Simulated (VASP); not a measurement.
# BiPbO2F (Cm) in VASP: a series of runs

The runs below take BiPbO2F through single point, with r2SCAN.

Program: VASP 6.6.1. These are calculated values, not measurements. Logs are shortened: lines on timing, memory, paths and dates and some standing lists are left out, and cuts for length are marked.

## 1. The cell of the first run

It takes space group Cm (No. 8, monoclinic). The conventional cell has a = 6.925 Å, b = 4.009 Å, c = 6.512 Å, α = 90.00°, β = 90.98°, γ = 90.00°. Bi (site symmetry m) has 4 O at 2.22 to 2.39 Å and 3 F at 2.63 to 2.64 Å within 2.9 Å. Pb (site symmetry m) has 4 O at 2.37 to 2.43 Å and 3 F at 3.22 to 3.34 Å within 3.4 Å. O (site symmetry m) has 1 Pb at 2.37 Å and 3 Bi at 2.38 to 2.39 Å and 3 O at 2.83 Å and 3 F at 2.95 to 2.96 Å within 3.1 Å. Within 2.9 Å of O (site symmetry m) lie 1 Bi at 2.22 Å and 3 Pb at 2.41 to 2.43 Å and 3 O at 2.83 Å. F (site symmetry m) has 3 Bi at 2.63 to 2.64 Å and 3 O at 2.95 to 2.96 Å and 3 Pb at 3.22 to 3.34 Å within 3.5 Å.

## 2. Single point, r2SCAN

File POSCAR:

```
BiPbO2F
1.0
    3.4622750000     -2.0042760000      0.0000000000
    3.4622750000      2.0042760000      0.0000000000
   -0.1111300000      0.0000000000      6.5106730000
Bi Pb O F
1 1 2 1
Direct
    0.7017880000      0.7017880000      0.2919570000
    0.3780590000      0.3780590000      0.7449910000
    0.3705930000      0.3705930000      0.3814710000
    0.7079390000      0.7079390000      0.6323600000
    0.0333440000      0.0333440000      0.0985210000
```

File INCAR.step1:

```
ALGO = Normal
EDIFF = 1E-4
ENCUT = 520
GGA = PE
ISMEAR = 0
LASPH = True
LCHARG = False
LREAL = False
LWAVE = True
NBANDS = 32
NELM = 80
PREC = Accurate
SIGMA = 0.01
```

File INCAR.step2:

```
ALGO = Normal
EDIFF = 1E-6
ENCUT = 520
ISIF = 2
ISMEAR = 0
ISTART = 1
LASPH = True
LCHARG = False
LMIXTAU = True
LREAL = False
LWAVE = False
METAGGA = R2SCAN
NBANDS = 32
NELM = 80
PREC = Accurate
SIGMA = 0.01
```

File KPOINTS:

```
k-points
0
Gamma
  7 7 4
```

Potentials or basis: VASP PAW PBE potentials, release 64 (Bi_d, Pb_d, O, F).

Started as:

```bash
$ cat potpaw_PBE.64/Bi_d/POTCAR potpaw_PBE.64/Pb_d/POTCAR potpaw_PBE.64/O/POTCAR potpaw_PBE.64/F/POTCAR > POTCAR
$ cp INCAR.step1 INCAR
$ mpirun -np 1 vasp_std > vasp.out
$ cp INCAR.step2 INCAR
$ mpirun -np 1 vasp_std > vasp.out
```

OUTCAR:

```text
EDIFF = 1E-6
   ENCUT = 520
   ISIF = 2
   ISMEAR = 0
   ISTART = 1
   LASPH = True
   LREAL = False
   METAGGA = R2SCAN
   NELM = 80
   PREC = Accurate

 ion  position               nearest neighbor table
   1  0.702  0.702  0.292-   4 2.22   3 2.38   3 2.39   3 2.39   5 2.63   5 2.63   5 2.64   2 3.74
                             2 3.75   2 3.75
   2  0.378  0.378  0.745-   3 2.37   4 2.41   4 2.43   4 2.43   1 3.74   1 3.75   1 3.75
   3  0.371  0.371  0.381-   2 2.37   1 2.38   1 2.39   1 2.39
   4  0.708  0.708  0.632-   1 2.22   2 2.41   2 2.43   2 2.43
   5  0.033  0.033  0.099-   1 2.63   1 2.63   1 2.64

  LATTYP: Found a base centered monoclinic cell.
 ALAT       =     6.9245500000
 B/A-ratio  =     0.5788898918
 C/A-ratio  =     0.9403674411
 COS(beta)  =    -0.0170664100

  Lattice vectors:

 A1 = (   3.4622750000,  -2.0042760000,   0.0000000000)
 A2 = (   3.4622750000,   2.0042760000,   0.0000000000)
 A3 = (  -0.1111300000,   0.0000000000,   6.5106730000)

Analysis of symmetry for initial positions (statically):
=====================================================================
 Subroutine PRICEL returns:
 Original cell was already a primitive cell.

 Routine SETGRP: Setting up the symmetry group for a
 base centered monoclinic supercell.

 Subroutine GETGRP returns: Found  2 space group operations
 (whereof  2 operations were pure point group operations)
 out of a pool of  4 trial point group operations.

The static configuration has the point symmetry C_1h.

Analysis of symmetry for dynamics (positions and initial velocities):
=====================================================================
 Subroutine PRICEL returns:
 Original cell was already a primitive cell.

 Routine SETGRP: Setting up the symmetry group for a
 base centered monoclinic supercell.

 Subroutine GETGRP returns: Found  2 space group operations
 (whereof  2 operations were pure point group operations)
 out of a pool of  4 trial point group operations.

The dynamic configuration has the point symmetry C_1h.

 Subroutine INISYM returns: Found  2 space group operations
 (whereof  2 operations are pure point group operations),
 and found     1 'primitive' translations

----------------------------------------------------------------------------------------

                                     Primitive cell

  volume of cell :      90.3597

  direct lattice vectors                    reciprocal lattice vectors
     3.462275000 -2.004276000  0.000000000     0.144413716 -0.249466640  0.002464983
     3.462275000  2.004276000  0.000000000     0.144413716  0.249466640  0.002464983
    -0.111130000  0.000000000  6.510673000     0.000000000  0.000000000  0.153593953

  length of vectors
     4.000558768  4.000558768  6.511621364     0.288262037  0.288262037  0.153593953

  position of ions in fractional coordinates (direct lattice)
     0.701788000  0.701788000  0.291957000
     0.378059000  0.378059000  0.744991000
     0.370593000  0.370593000  0.381471000
     0.707939000  0.707939000  0.632360000
     0.033344000  0.033344000  0.098521000

  ion indices of the primitive-cell ions
   primitive index   ion index
                 1           1
                 2           2
                 3           3
                 4           4
                 5           5

----------------------------------------------------------------------------------------

 KPOINTS: k-points

Automatic generation of k-mesh.
 Grid dimensions read from file:
 generate k-points for:    7    7    4

 Generating k-lattice:

  Cartesian coordinates                     Fractional coordinates (reciprocal lattice)
     0.020630531 -0.035638091  0.000352140     0.142857143  0.000000000  0.000000000
     0.020630531  0.035638091  0.000352140     0.000000000  0.142857143  0.000000000
     0.000000000  0.000000000  0.038398488     0.000000000  0.000000000  0.250000000

  Length of vectors
     0.041180291  0.041180291  0.038398488

  Shift w.r.t. Gamma in fractional coordinates (k-lattice)
     0.000000000  0.000000000  0.000000000

 Subroutine IBZKPT returns following result:
 ===========================================

 Found     60 irreducible k-points:

 Following reciprocal coordinates:
            Coordinates               Weight
  0.000000  0.000000  0.000000      1.000000
  0.142857  0.000000 -0.000000      4.000000
  0.285714  0.000000  0.000000      4.000000
  0.428571  0.000000 -0.000000      4.000000
  0.142857  0.142857 -0.000000      2.000000
  0.285714  0.142857 -0.000000      4.000000
[... 16 lines left out ...]
 -0.142857  0.000000  0.250000      4.000000
  0.142857  0.142857  0.250000      2.000000
 [... further k-points ...]
   k-points           NKPTS =     60   k-points in BZ     NKDIM =     60   number of bands    NBANDS=     32
   number of dos      NEDOS =    301   number of ions     NIONS =      5
   total plane-waves  NPLWV =  43200
   dimension x,y,z NGX =    30 NGY =   30 NGZ =   48
   dimension x,y,z NGXF=    60 NGYF=   60 NGZF=   96
   ions per type =               1   1   2   1
   NGX,Y,Z   is equivalent  to a cutoff of  12.47, 12.47, 12.25 a.u.
   NGXF,Y,Z  is equivalent  to a cutoff of  24.93, 24.93, 24.51 a.u.
 SYSTEM =  unknown system
   PREC   = accura    normal or accurate (medium, high low for compatibility)
   ISTART =      1    job   : 0-new  1-cont  2-samecut
   ICHARG =      0    charge: 1-file 2-atom 10-const
   ISPIN  =      1    spin polarized calculation?
   LNONCOLLINEAR =      F non collinear calculations
   LSORBIT =      F    spin-orbit coupling
   LASPH  =      T    aspherical Exc in radial PAW
   ENCUT  =  520.0 eV  38.22 Ry    6.18 a.u.   7.44  7.44 12.11*2*pi/ulx,y,z
   NELM   =     80;   NELMIN=  2; NELMDL=  0     # of ELM steps
   EDIFF  = 0.1E-05   stopping-criterion for ELM
   LREAL  =      F    real-space projection
   EDIFFG = 0.1E-04   stopping-criterion for IOM
   NSW    =      0    number of steps for IOM
   IBRION =     -1    ionic relax: 0-MD 1-quasi-New 2-CG
   NFREE  =      0    steps in history (QN), initial steepest desc. (CG)
   ISIF   =      2    stress and relaxation
   ISYM   =      2    0-nonsym 1-usesym 2-fastsym
   POTIM  = 0.5000    time-step for ionic-motion
   TEBEG  =    0.0;   TEEND  =   0.0 temperature during run
   PSTRESS=    0.0 pullay stress
   NELECT =      48.0000    total number of electrons
   NUPDOWN=      -1.0000    fix difference up-down
   EMIN   =  10.00;   EMAX   =-10.00  energy-range for DOS
   EFERMI =   0.00;   METHOD = LEGACY
   ISMEAR =     0;   SIGMA  =   0.01  broadening in eV -4-tet -1-fermi 0-gaus
   EFERMI_NEDOS =   21; number of points for ismear=-14 and -15
   IALGO  =     38    algorithm
   IMIX   =      4    mixing-type and parameters
     AMIX     =   0.40;   BMIX     =  1.00
     AMIX_MAG =   1.60;   BMIX_MAG =  1.00
  volume/ion in A,a.u.               =      18.07       121.96
  Fermi-wavevector in a.u.,A,eV,Ry     =   1.325858  2.505508 23.917664  1.757899
  Thomas-Fermi vector in A             =   2.455288
   LORBIT       =      0    0 simple, 1 ext, 2 COOP (PROOUT), +10 PAW based schemes
   METAGGA = R2SCAN    functional components
   LHFCALC =     F    Hartree Fock is set to
   AEXX    =    0.0000 exact exchange contribution
   IVDW    =     0    specifies the selected vdW correction
   LEPSILON=     F    determine dielectric tensor
   LRPA    =     F    only Hartree local field effects (RPA)
 non-spin polarized calculation
 Gauss-broadening in eV      SIGMA  =   0.01
  energy-cutoff  :      520.00
  volume of cell :       90.36
 maximum number of plane-waves:      2455
 NGX is ok and might be reduce to    30
   NGX = 15   NGY = 15   NGZ = 25

 number of electron      48.0000004 magnetization

 Free energy of the ion-electron system (eV)
  ---------------------------------------------------
  ext. energy  EPLUGINS =         0.00000000
  ---------------------------------------------------
  free energy    TOTEN  =      -138.01546056 eV

  energy without entropy =     -138.01546056  energy(sigma->0) =     -138.01546056

 E-fermi :   4.0139     XC(G=0): -10.4396

 val. band max:        3.9353328985   @ k =   0.0000   0.0000   0.0000
 cond. band min:       6.5554410484   @ k =   0.4286   0.4286   0.5000
 fundamental gap:      2.6201081498
 Fermi energy:         4.0138889655

 k-point     1 :       0.0000    0.0000    0.0000
  band No.  band energies     occupation
      1     -18.9134      2.00000
      2     -18.6981      2.00000
      3     -18.6911      2.00000
      4     -18.6904      2.00000
      5     -18.6117      2.00000
      6     -18.6103      2.00000
[... 24 lines left out ...]
     31      13.4559      0.00000
     32      15.5092      0.00000

 k-point     2 :       0.1429    0.0000   -0.0000
  band No.  band energies     occupation
      1     -18.9452      2.00000
      2     -18.7589      2.00000
      3     -18.6827      2.00000
      4     -18.6625      2.00000
      5     -18.6117      2.00000
      6     -18.5428      2.00000
[... 24 lines left out ...]
     31      14.5683      0.00000
     32      15.7189      0.00000

 k-point     3 :       0.2857    0.0000    0.0000
  band No.  band energies     occupation
      1     -19.0359      2.00000
      2     -18.7497      2.00000
      3     -18.6662      2.00000
      4     -18.6632      2.00000
      5     -18.6138      2.00000
      6     -18.4472      2.00000
[... 24 lines left out ...]
     31      13.8467      0.00000
     32      15.8020      0.00000

 k-point     4 :       0.4286    0.0000   -0.0000
  band No.  band energies     occupation
      1     -19.1042      2.00000
      2     -18.7248      2.00000
      3     -18.6711      2.00000
      4     -18.6480      2.00000
      5     -18.6155      2.00000
      6     -18.3880      2.00000
[... 654 lines left out ...]
     31      13.1607      0.00000
     32      15.7086      0.00000

 k-point    23 :      -0.1429    0.0000    0.2500
  band No.  band energies     occupation
      1     -18.9460      2.00000
      2     -18.7581      2.00000
      3     -18.6827      2.00000
      4     -18.6622      2.00000
      5     -18.6116      2.00000
      6     -18.5418      2.00000
[... 24 lines left out ...]
     31      14.2038      0.00000
     32      15.9784      0.00000

 k-point    24 :       0.1429    0.1429    0.2500
  band No.  band energies     occupation
      1     -18.9455      2.00000
      2     -18.7579      2.00000
      3     -18.6824      2.00000
      4     -18.6620      2.00000
      5     -18.6127      2.00000
      6     -18.5418      2.00000
[... 24 lines left out ...]
     31      14.2724      0.00000
     32      16.0615      0.00000

 [... further k-points ...]
[... 5 lines left out ...]
  --------------------------------------------------------------------------------------
  -------------------------------------------------------------------------------------
  Total       -1.6441812     -1.7216984     -2.1071872      0.0000000      0.0000000      0.0087751
  in kB      -29.1531364    -30.5276022    -37.3627424      0.0000000      0.0000000      0.1555913
  external PRESSURE =     -32.3478270 kB  Pullay stress =       0.0000000 kB

 VOLUME and BASIS-vectors are now :
 -----------------------------------------------------------------------------
  energy-cutoff  :      520.00
  volume of cell :       90.36
      direct lattice vectors                 reciprocal lattice vectors
     3.462275000 -2.004276000  0.000000000     0.144413716 -0.249466640  0.002464983
     3.462275000  2.004276000  0.000000000     0.144413716  0.249466640  0.002464983
    -0.111130000  0.000000000  6.510673000     0.000000000  0.000000000  0.153593953

 POSITION                                       TOTAL-FORCE (eV/Angst)
 -----------------------------------------------------------------------------------
      4.82712      0.00000      1.90084         0.014372      0.000000      0.320057
      2.53510      0.00000      4.85039        -0.046703      0.000000     -0.144989
      2.52380      0.00000      2.48363         0.002947      0.000000      0.090029
      4.83188      0.00000      4.11709         0.014877      0.000000     -0.249519
      0.21994      0.00000      0.64144         0.014507      0.000000     -0.015577
 -----------------------------------------------------------------------------------
    total drift:                                0.000904      0.000000     -0.002313

  FREE ENERGIE OF THE ION-ELECTRON SYSTEM (eV)
  ---------------------------------------------------
  free  energy   TOTEN  =      -138.0154605618 eV

  energy  without entropy=     -138.0154605618  energy(sigma->0) =     -138.01546056
```

Run time: 5.8 min. Hardware: 1 thread of AMD EPYC 9R45 (Zen 5), shared host; peak memory 0.3 GiB.

What came out:

```yaml
Free_energy: -138.0155 eV
Pressure: -3.2 GPa
Largest_force: 0.320 eV/Å
Band_gap_on_the_k_mesh: 2.62 eV (least direct gap 2.95 eV)
```

Forces in eV/Å, atoms in the order of the input:
```
Bi   0.014  0.000  0.320
Pb  -0.047  0.000 -0.145
O    0.003  0.000  0.090
O    0.015  0.000 -0.250
F    0.015  0.000 -0.016
```

Stress tensor (GPa, compression positive):
```
-2.92  0.00  0.02
 0.00 -3.05  0.00
 0.02  0.00 -3.74
```

Levels at points of the mesh, in eV from the valence-band top:
| k point | band 21 | band 22 | band 23 | band 24 | band 25 | band 26 | band 27 | band 28 |
| --- | --- | --- | --- | --- | --- | --- | --- | --- |
| (0.00, 0.00, 0.00) | -2.82 | -1.60 | -1.58 | 0.00 | 3.90 | 5.34 | 5.38 | 6.23 |
| (0.00, 0.00, 0.50) | -2.41 | -1.61 | -1.58 | -0.40 | 3.33 | 5.03 | 5.06 | 5.65 |

Caveat: the cell stands under tension; the PAW data sets were made with another functional, which shifts forces and pressure a little; spin-orbit coupling is left out, which moves the levels of the heavy elements. A k mesh can miss the band edges.

## 3. Single point, r2SCAN

POSCAR is that of step 2.

File INCAR.step1:

```
SYSTEM = BiPbO2F
PREC     = Accurate       ! precision mode
ENCUT    = 520            ! plane-wave cutoff, eV
ISMEAR   = 0              ! smearing method
SIGMA    = 0.01           ! smearing width, eV
LREAL    = .FALSE.        ! projectors in reciprocal space
LASPH    = .TRUE.         ! aspherical terms in the spheres
NELM     = 100            ! most SCF steps
NBANDS   = 32             ! bands
GGA      = PE             ! functional
ALGO     = Normal         ! electronic algorithm
EDIFF    = 1E-4           ! SCF threshold, eV
LWAVE    = .TRUE.         ! write WAVECAR
LCHARG   = .FALSE.        ! write CHGCAR
```

File INCAR.step2:

```
SYSTEM = BiPbO2F
PREC     = Accurate       ! precision mode
ENCUT    = 520            ! plane-wave cutoff, eV
EDIFF    = 1E-6           ! SCF threshold, eV
ISMEAR   = 0              ! smearing method
SIGMA    = 0.01           ! smearing width, eV
LREAL    = .FALSE.        ! projectors in reciprocal space
LASPH    = .TRUE.         ! aspherical terms in the spheres
NELM     = 100            ! most SCF steps
ALGO     = Normal         ! electronic algorithm
ISIF     = 2              ! what is computed and relaxed
LWAVE    = .FALSE.        ! write WAVECAR
LCHARG   = .TRUE.         ! write CHGCAR
METAGGA  = R2SCAN         ! meta-GGA
LMIXTAU  = .TRUE.       
LELF     = .TRUE.         ! ELF
LVHAR    = .TRUE.       
NBANDS   = 32             ! bands
ISTART   = 1
```

File KPOINTS:

```
regular mesh
0
G
  7 7 4
  0 0 0
```

Potentials or basis: VASP PAW PBE potentials, release 64 (Bi_d, Pb_d, O, F).

Started as:

```bash
$ cat potpaw_PBE.64/Bi_d/POTCAR potpaw_PBE.64/Pb_d/POTCAR potpaw_PBE.64/O/POTCAR potpaw_PBE.64/F/POTCAR > POTCAR
$ cp INCAR.step1 INCAR
$ mpirun -np 1 vasp_std > vasp.out
$ cp INCAR.step2 INCAR
$ mpirun -np 1 vasp_std > vasp.out
```

Run time: 5.7 min. Hardware: 1 thread of AMD EPYC 9R45 (Zen 5), shared host; peak memory 0.3 GiB.

Results (log left out):

| Item | Value |
| --- | --- |
| Free energy | -138.0155 eV |
| Pressure | -3.2 GPa |
| Largest force | 0.320 eV/Å |
| Band gap on the k mesh | 2.62 eV (least direct gap 2.95 eV) |

Forces on the atoms (eV/Å):
```
Bi   0.014  0.000  0.320
Pb  -0.047  0.000 -0.145
O    0.003  0.000  0.090
O    0.015  0.000 -0.250
F    0.015  0.000 -0.016
```

Stress tensor (GPa, compression positive):
```
-2.92  0.00  0.02
 0.00 -3.05  0.00
 0.02  0.00 -3.74
```

Levels at points of the mesh, in eV from the valence-band top:
| k point | band 21 | band 22 | band 23 | band 24 | band 25 | band 26 | band 27 | band 28 |
| --- | --- | --- | --- | --- | --- | --- | --- | --- |
| (0.00, 0.00, 0.00) | -2.82 | -1.60 | -1.58 | 0.00 | 3.90 | 5.34 | 5.38 | 6.23 |
| (0.00, 0.00, 0.50) | -2.41 | -1.61 | -1.58 | -0.40 | 3.33 | 5.03 | 5.06 | 5.65 |

Caveat: the cell stands under tension; the PAW data sets were made with another functional, which shifts forces and pressure a little; spin-orbit coupling is left out, which moves the levels of the heavy elements. A k mesh can miss the band edges.
